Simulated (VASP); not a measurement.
# NaLi3 (I4/mmm) in VASP: a series of runs

Runs on NaLi3. Level: r2SCAN. Tasks: single point, relaxation of cell and atoms.

Everything below comes from runs of VASP 6.6.1. Logs are shortened: lines on timing, memory, paths and dates and some standing lists are left out, and cuts for length are marked.

### Step 1. The cell of the first run

The structure is tetragonal, space group I4/mmm (No. 139). The conventional cell has a = 4.727 Å, b = 4.727 Å, c = 9.029 Å, α = 90.00°, β = 90.00°, γ = 90.00°. Within 4.3 Å of Na (site symmetry 4/mmm) lie 12 Li at 3.27 to 3.34 Å. Li (site symmetry -4m2) has 4 Na at 3.27 Å and 8 Li at 3.27 to 3.34 Å within 4.3 Å. Within 4.3 Å of Li (site symmetry 4/mmm) lie 8 Li at 3.27 Å and 4 Na at 3.34 Å.

### Step 2. Single point, r2SCAN

Contents of POSCAR:

```
NaLi3
1.0
   -2.3633179583      2.3633179583      4.5142941014
    2.3633179583     -2.3633179583      4.5142941014
    2.3633179583      2.3633179583     -4.5142941014
Na Li
1 3
Direct
    0.0000000000      0.0000000000      0.0000000000
    0.7500000000      0.2500000000      0.5000000000
    0.2500000000      0.7500000000      0.5000000000
    0.5000000000      0.5000000000      0.0000000000
```

Contents of INCAR.step1:

```
SYSTEM = NaLi3
  ALGO = Normal
  EDIFF = 1E-5
  ENCUT = 830
  GGA = PE
  GGA_COMPAT = .False.
  ISMEAR = 1
  LASPH = .True.
  LCHARG = .False.
  LREAL = .False.
  LWAVE = .True.
  NBANDS = 16
  NELM = 120
  PREC = Accurate
  SIGMA = 0.1
```

Contents of INCAR.step2:

```
SYSTEM = NaLi3
  ALGO = Normal
  EDIFF = 1E-6
  ENCUT = 830
  GGA_COMPAT = .False.
  ISIF = 2
  ISMEAR = 1
  ISTART = 1
  LASPH = .True.
  LCHARG = .True.
  LELF = .True.
  LMIXTAU = .True.
  LREAL = .False.
  LVHAR = .True.
  LWAVE = .False.
  METAGGA = R2SCAN
  NBANDS = 16
  NELM = 120
  PREC = Accurate
  SIGMA = 0.1
```

Contents of KPOINTS:

```
k-points
0
Gamma
  6 6 6
  0 0 0
```

Potentials or basis: VASP PAW PBE potentials, release 64 (Na_pv, Li_sv).

Launch:

```bash
$ cat potpaw_PBE.64/Na_pv/POTCAR potpaw_PBE.64/Li_sv/POTCAR > POTCAR
$ cp INCAR.step1 INCAR
$ mpirun -np 1 vasp_std > vasp.out
$ cp INCAR.step2 INCAR
$ mpirun -np 1 vasp_std > vasp.out
```

OUTCAR:

```text
SYSTEM = NaLi3
   EDIFF = 1E-6
   ENCUT = 830
   ISIF = 2
   ISMEAR = 1
   ISTART = 1
   LASPH = .True.
   LREAL = .False.
   METAGGA = R2SCAN
   NELM = 120
   PREC = Accurate

 ion  position               nearest neighbor table
   1  0.000  0.000  0.000-
   2  0.750  0.250  0.500-
   3  0.250  0.750  0.500-
   4  0.500  0.500  0.000-

  LATTYP: Found a body centered tetragonal cell.
 ALAT       =     4.7266359166
 C/A-ratio  =     1.9101509746

  Lattice vectors:

 A1 = (  -2.3633179583,   2.3633179583,   4.5142941014)
 A2 = (   2.3633179583,  -2.3633179583,   4.5142941014)
 A3 = (   2.3633179583,   2.3633179583,  -4.5142941014)

Analysis of symmetry for initial positions (statically):
=====================================================================
 Subroutine PRICEL returns:
 Original cell was already a primitive cell.

 Routine SETGRP: Setting up the symmetry group for a
 body centered tetragonal supercell.

 Subroutine GETGRP returns: Found 16 space group operations
 (whereof 16 operations were pure point group operations)
 out of a pool of 16 trial point group operations.

The static configuration has the point symmetry D_4h.

Analysis of symmetry for dynamics (positions and initial velocities):
=====================================================================
 Subroutine PRICEL returns:
 Original cell was already a primitive cell.

 Routine SETGRP: Setting up the symmetry group for a
 body centered tetragonal supercell.

 Subroutine GETGRP returns: Found 16 space group operations
 (whereof 16 operations were pure point group operations)
 out of a pool of 16 trial point group operations.

The dynamic configuration has the point symmetry D_4h.

 Subroutine INISYM returns: Found 16 space group operations
 (whereof 16 operations are pure point group operations),
 and found     1 'primitive' translations

----------------------------------------------------------------------------------------

                                     Primitive cell

  volume of cell :     100.8542

  direct lattice vectors                    reciprocal lattice vectors
    -2.363317958  2.363317958  4.514294101     0.000000000  0.211566962  0.110759288
     2.363317958 -2.363317958  4.514294101     0.211566962  0.000000000  0.110759288
     2.363317958  2.363317958 -4.514294101     0.211566962  0.211566962  0.000000000

  length of vectors
     5.616884793  5.616884793  5.616884793     0.238805777  0.238805777  0.299200867

  position of ions in fractional coordinates (direct lattice)
     0.000000000  0.000000000  0.000000000
     0.750000000  0.250000000  0.500000000
     0.250000000  0.750000000  0.500000000
     0.500000000  0.500000000  0.000000000

  ion indices of the primitive-cell ions
   primitive index   ion index
                 1           1
                 2           2
                 3           3
                 4           4

----------------------------------------------------------------------------------------

 KPOINTS: k-points

Automatic generation of k-mesh.
 Grid dimensions read from file:
 generate k-points for:    6    6    6

 Generating k-lattice:

  Cartesian coordinates                     Fractional coordinates (reciprocal lattice)
     0.000000000  0.035261160  0.018459881     0.166666667  0.000000000 -0.000000000
     0.035261160  0.000000000  0.018459881     0.000000000  0.166666667 -0.000000000
     0.035261160  0.035261160  0.000000000     0.000000000  0.000000000  0.166666667

  Length of vectors
     0.039800963  0.039800963  0.049866811

  Shift w.r.t. Gamma in fractional coordinates (k-lattice)
     0.000000000  0.000000000  0.000000000

 Subroutine IBZKPT returns following result:
 ===========================================

 Found     30 irreducible k-points:

 Following reciprocal coordinates:
            Coordinates               Weight
  0.000000  0.000000  0.000000      1.000000
  0.166667 -0.000000  0.000000      8.000000
  0.333333  0.000000  0.000000      8.000000
  0.500000 -0.000000  0.000000      4.000000
  0.166667  0.166667  0.000000      8.000000
  0.333333  0.166667  0.000000     16.000000
[... 16 lines left out ...]
 -0.333333 -0.333333  0.166667      8.000000
 -0.166667 -0.333333  0.166667      8.000000
 [... further k-points ...]
   k-points           NKPTS =     30   k-points in BZ     NKDIM =     30   number of bands    NBANDS=     16
   number of dos      NEDOS =    301   number of ions     NIONS =      4
   total plane-waves  NPLWV = 157464
   dimension x,y,z NGX =    54 NGY =   54 NGZ =   54
   dimension x,y,z NGXF=   108 NGYF=  108 NGZF=  108
   ions per type =               1   3
   NGX,Y,Z   is equivalent  to a cutoff of  15.98, 15.98, 15.98 a.u.
   NGXF,Y,Z  is equivalent  to a cutoff of  31.97, 31.97, 31.97 a.u.
 SYSTEM =  NaLi3
   PREC   = accura    normal or accurate (medium, high low for compatibility)
   ISTART =      1    job   : 0-new  1-cont  2-samecut
   ICHARG =      0    charge: 1-file 2-atom 10-const
   ISPIN  =      1    spin polarized calculation?
   LNONCOLLINEAR =      F non collinear calculations
   LSORBIT =      F    spin-orbit coupling
   LASPH  =      T    aspherical Exc in radial PAW
   ENCUT  =  830.0 eV  61.00 Ry    7.81 a.u.  13.19 13.19 13.19*2*pi/ulx,y,z
   NELM   =    120;   NELMIN=  2; NELMDL=  0     # of ELM steps
   EDIFF  = 0.1E-05   stopping-criterion for ELM
   LREAL  =      F    real-space projection
   EDIFFG = 0.1E-04   stopping-criterion for IOM
   NSW    =      0    number of steps for IOM
   IBRION =     -1    ionic relax: 0-MD 1-quasi-New 2-CG
   NFREE  =      0    steps in history (QN), initial steepest desc. (CG)
   ISIF   =      2    stress and relaxation
   ISYM   =      2    0-nonsym 1-usesym 2-fastsym
   POTIM  = 0.5000    time-step for ionic-motion
   TEBEG  =    0.0;   TEEND  =   0.0 temperature during run
   PSTRESS=    0.0 pullay stress
   NELECT =      16.0000    total number of electrons
   NUPDOWN=      -1.0000    fix difference up-down
   EMIN   =  10.00;   EMAX   =-10.00  energy-range for DOS
   EFERMI =   0.00;   METHOD = LEGACY
   ISMEAR =     1;   SIGMA  =   0.10  broadening in eV -4-tet -1-fermi 0-gaus
   EFERMI_NEDOS =   21; number of points for ismear=-14 and -15
   IALGO  =     38    algorithm
   IMIX   =      4    mixing-type and parameters
     AMIX     =   0.40;   BMIX     =  1.00
     AMIX_MAG =   1.60;   BMIX_MAG =  1.00
  volume/ion in A,a.u.               =      25.21       170.15
  Fermi-wavevector in a.u.,A,eV,Ry     =   0.886237  1.674746 10.686245  0.785417
  Thomas-Fermi vector in A             =   2.007377
   LORBIT       =      0    0 simple, 1 ext, 2 COOP (PROOUT), +10 PAW based schemes
   METAGGA = R2SCAN    functional components
   LHFCALC =     F    Hartree Fock is set to
   AEXX    =    0.0000 exact exchange contribution
   IVDW    =     0    specifies the selected vdW correction
   LEPSILON=     F    determine dielectric tensor
   LRPA    =     F    only Hartree local field effects (RPA)
 non-spin polarized calculation
 Methfessel and Paxton  Order N= 1 SIGMA  =   0.10
  energy-cutoff  :      830.00
  volume of cell :      100.85
 maximum number of plane-waves:      5496
 NGX is ok and might be reduce to    54
   NGX = 27   NGY = 27   NGZ = 27

 number of electron      16.0000004 magnetization

 Free energy of the ion-electron system (eV)
  ---------------------------------------------------
  ext. energy  EPLUGINS =         0.00000000
  ---------------------------------------------------
  free energy    TOTEN  =       -10.57103502 eV

  energy without entropy =      -10.57192725  energy(sigma->0) =      -10.57133243

 E-fermi :   0.4796     XC(G=0):  -7.2073

 val. band max:        0.4270108775   @ k =   0.3333   0.3333   0.1667
 cond. band min:       0.4862310102   @ k =  -0.1667   0.3333   0.1667
 fundamental gap:      0.0592201327
 Fermi energy:         0.4796393007

 k-point     1 :       0.0000    0.0000    0.0000
  band No.  band energies     occupation
      1     -48.1540      2.00000
      2     -48.1493      2.00000
      3     -48.0841      2.00000
      4     -24.9557      2.00000
      5     -24.9550      2.00000
      6     -24.9550      2.00000
[... 8 lines left out ...]
     15       4.9513      0.00000
     16       7.9734      0.00000

 k-point     2 :       0.1667   -0.0000    0.0000
  band No.  band energies     occupation
      1     -48.1536      2.00000
      2     -48.1496      2.00000
      3     -48.0842      2.00000
      4     -24.9557      2.00000
      5     -24.9554      2.00000
      6     -24.9550      2.00000
[... 8 lines left out ...]
     15       5.9692      0.00000
     16       7.0056      0.00000

 k-point     3 :       0.3333    0.0000    0.0000
  band No.  band energies     occupation
      1     -48.1527      2.00000
      2     -48.1504      2.00000
      3     -48.0842      2.00000
      4     -24.9563      2.00000
      5     -24.9557      2.00000
      6     -24.9549      2.00000
[... 8 lines left out ...]
     15       6.3757      0.00000
     16       7.5535      0.00000

 k-point     4 :       0.5000   -0.0000    0.0000
  band No.  band energies     occupation
      1     -48.1516      2.00000
      2     -48.1515      2.00000
      3     -48.0843      2.00000
      4     -24.9567      2.00000
      5     -24.9557      2.00000
      6     -24.9549      2.00000
[... 8 lines left out ...]
     15       7.5007      0.00000
     16       8.7825      0.00000

 k-point     5 :       0.1667    0.1667    0.0000
  band No.  band energies     occupation
      1     -48.1533      2.00000
      2     -48.1499      2.00000
      3     -48.0842      2.00000
      4     -24.9557      2.00000
      5     -24.9554      2.00000
      6     -24.9554      2.00000
[... 8 lines left out ...]
     15       6.8557      0.00000
     16       7.2614      0.00000

 k-point     6 :       0.3333    0.1667    0.0000
  band No.  band energies     occupation
      1     -48.1525      2.00000
      2     -48.1506      2.00000
      3     -48.0843      2.00000
      4     -24.9563      2.00000
      5     -24.9557      2.00000
      6     -24.9554      2.00000
[... 8 lines left out ...]
     15       7.9859      0.00000
     16       8.1599      0.00000
[... 267 lines left out ...]
 k-point    21 :      -0.3333    0.5000    0.1667
  band No.  band energies     occupation
      1     -48.1524      2.00000
      2     -48.1506      2.00000
      3     -48.0843      2.00000
      4     -24.9563      2.00000
      5     -24.9558      2.00000
      6     -24.9554      2.00000
[... 8 lines left out ...]
     15       7.5508      0.00000
     16       8.6279      0.00000

 k-point    22 :      -0.1667    0.5000    0.1667
  band No.  band energies     occupation
      1     -48.1526      2.00000
      2     -48.1505      2.00000
      3     -48.0843      2.00000
      4     -24.9563      2.00000
      5     -24.9558      2.00000
      6     -24.9550      2.00000
[... 8 lines left out ...]
     15       7.7145      0.00000
     16       8.1987      0.00000

 k-point    23 :      -0.3333   -0.3333    0.1667
  band No.  band energies     occupation
      1     -48.1532      2.00000
      2     -48.1499      2.00000
      3     -48.0843      2.00000
      4     -24.9559      2.00000
      5     -24.9555      2.00000
      6     -24.9554      2.00000
[... 8 lines left out ...]
     15       6.9538      0.00000
     16       8.6452      0.00000

 k-point    24 :      -0.1667   -0.3333    0.1667
  band No.  band energies     occupation
      1     -48.1535      2.00000
      2     -48.1496      2.00000
      3     -48.0843      2.00000
      4     -24.9558      2.00000
      5     -24.9555      2.00000
      6     -24.9550      2.00000
[... 8 lines left out ...]
     15       7.4485      0.00000
     16       7.4526      0.00000

 [... further k-points ...]

------------------------ aborting loop because EDIFF is reached ----------------------------------------

  FORCE on cell =-STRESS in cart. coord.  units (eV):
  Direction    XX          YY          ZZ          XY          YZ          ZX
  --------------------------------------------------------------------------------------
  -------------------------------------------------------------------------------------
  Total       -0.0297697     -0.0297697     -0.0225770      0.0000000      0.0000000      0.0000000
  in kB       -0.4729242     -0.4729242     -0.3586594      0.0000000      0.0000000      0.0000000
  external PRESSURE =      -0.4348360 kB  Pullay stress =       0.0000000 kB

 VOLUME and BASIS-vectors are now :
 -----------------------------------------------------------------------------
  energy-cutoff  :      830.00
  volume of cell :      100.85
      direct lattice vectors                 reciprocal lattice vectors
    -2.363317958  2.363317958  4.514294101     0.000000000  0.211566962  0.110759288
     2.363317958 -2.363317958  4.514294101     0.211566962  0.000000000  0.110759288
     2.363317958  2.363317958 -4.514294101     0.211566962  0.211566962  0.000000000

 POSITION                                       TOTAL-FORCE (eV/Angst)
 -----------------------------------------------------------------------------------
      0.00000      0.00000      0.00000         0.000000     -0.000000     -0.000000
     -0.00000      2.36332      2.25715         0.000000      0.000000      0.000000
      2.36332     -0.00000      2.25715        -0.000000     -0.000000     -0.000000
      0.00000      0.00000      4.51429         0.000000     -0.000000     -0.000000
 -----------------------------------------------------------------------------------
    total drift:                                0.000000      0.000000      0.000000

  FREE ENERGIE OF THE ION-ELECTRON SYSTEM (eV)
  ---------------------------------------------------
  free  energy   TOTEN  =       -10.5710350218 eV

  energy  without entropy=      -10.5719272474  energy(sigma->0) =      -10.57133243
```

Wall time 8.3 min (1 thread of Intel Xeon 6975P-C (Granite Rapids), shared host); peak memory 0.44 GiB.

Results:

* Free energy: -10.5710 eV
* Pressure: 0.0 GPa
* Band gap on the k mesh: zero (bands 8 and 9 overlap by 3.02 eV)

Caveat: the PAW data sets were made with another functional, which shifts forces and pressure a little.

### Step 3. Relaxation of cell and atoms, r2SCAN

This run uses another cell than the first one, of 24.93 Å³/atom.

Contents of POSCAR:

```
NaLi3
1.0
   -2.3158330000      2.3158330000      4.6481580000
    2.3158330000     -2.3158330000      4.6481580000
    2.3158330000      2.3158330000     -4.6481580000
Na Li
1 3
Direct
    0.0000000000      0.0000000000      0.0000000000
    0.7500000000      0.2500000000      0.5000000000
    0.2500000000      0.7500000000      0.5000000000
    0.5000000000      0.5000000000      0.0000000000
```

Contents of INCAR.step1:

```
  ALGO = Normal
  EDIFF = 1E-5
  EDIFFG = -0.005
  ENCUT = 830
  GGA = PE
  GGA_COMPAT = False
  IBRION = 2
  ISIF = 3
  ISMEAR = 1
  LASPH = True
  LCHARG = False
  LREAL = False
  LWAVE = True
  NELM = 120
  NELMIN = 4
  NSW = 100
  PREC = Accurate
  SIGMA = 0.1
```

Contents of INCAR.step2:

```
  ALGO = Normal
  EDIFF = 1E-7
  EDIFFG = -0.05
  ENCUT = 830
  GGA_COMPAT = False
  IBRION = 2
  ISIF = 3
  ISMEAR = 1
  ISTART = 1
  LASPH = True
  LCHARG = False
  LMIXTAU = True
  LREAL = False
  LWAVE = False
  METAGGA = R2SCAN
  NELM = 120
  NELMIN = 4
  NSW = 80
  PREC = Accurate
  SIGMA = 0.1
```

Contents of KPOINTS:

```
k-points
0
Gamma
  6 6 6
```

Potentials or basis: VASP PAW PBE potentials, release 64 (Na_pv, Li_sv).

Launch:

```bash
$ cat potpaw_PBE.64/Na_pv/POTCAR potpaw_PBE.64/Li_sv/POTCAR > POTCAR
$ cp INCAR.step1 INCAR
$ mpirun -np 1 vasp_std > vasp.out
$ cp INCAR.step2 INCAR
$ mpirun -np 1 vasp_std > vasp.out
```

Wall time 9.9 min (1 thread of Intel Xeon 6975P-C (Granite Rapids), shared host); peak memory 0.44 GiB.

The run converged. Its results:

- Free energy: -10.5688 eV
- Pressure after relaxing: 0.0 GPa
- Band gap on the k mesh: zero (bands 8 and 9 overlap by 2.53 eV)

Final structure:
```yaml
crystal:
  lattice:
    - [-2.31583, 2.31583, 4.64816]
    - [2.31583, -2.31583, 4.64816]
    - [2.31583, 2.31583, -4.64816]
  atoms:
    - { symbol: Na, position: [0.00000, 0.00000, 0.00000] }
    - { symbol: Li, position: [0.75000, 0.25000, 0.50000] }
    - { symbol: Li, position: [0.25000, 0.75000, 0.50000] }
    - { symbol: Li, position: [0.50000, 0.50000, 0.00000] }
```

Levels at points of the mesh, in eV from the Fermi level:
```tsv
k point	band 4	band 5	band 6	band 7	band 8	band 9	band 10	band 11	band 12
(0.00, 0.00, 0.00)	-25.40	-25.40	-25.39	-3.70	1.65	3.13	3.13	3.76	3.91
(0.50, 0.00, 0.00)	-25.40	-25.40	-25.39	-1.81	-1.64	1.04	1.60	3.55	4.36
(0.50, 0.50, 0.00)	-25.40	-25.40	-25.39	-0.69	-0.42	0.12	0.27	2.28	2.52
(0.50, 0.50, 0.50)	-25.40	-25.40	-25.39	-2.22	-2.03	1.73	1.73	3.89	4.28
```

Caveat: the relaxation stopped at its first step, so nothing moved; the PAW data sets were made with another functional, which shifts forces and pressure a little.
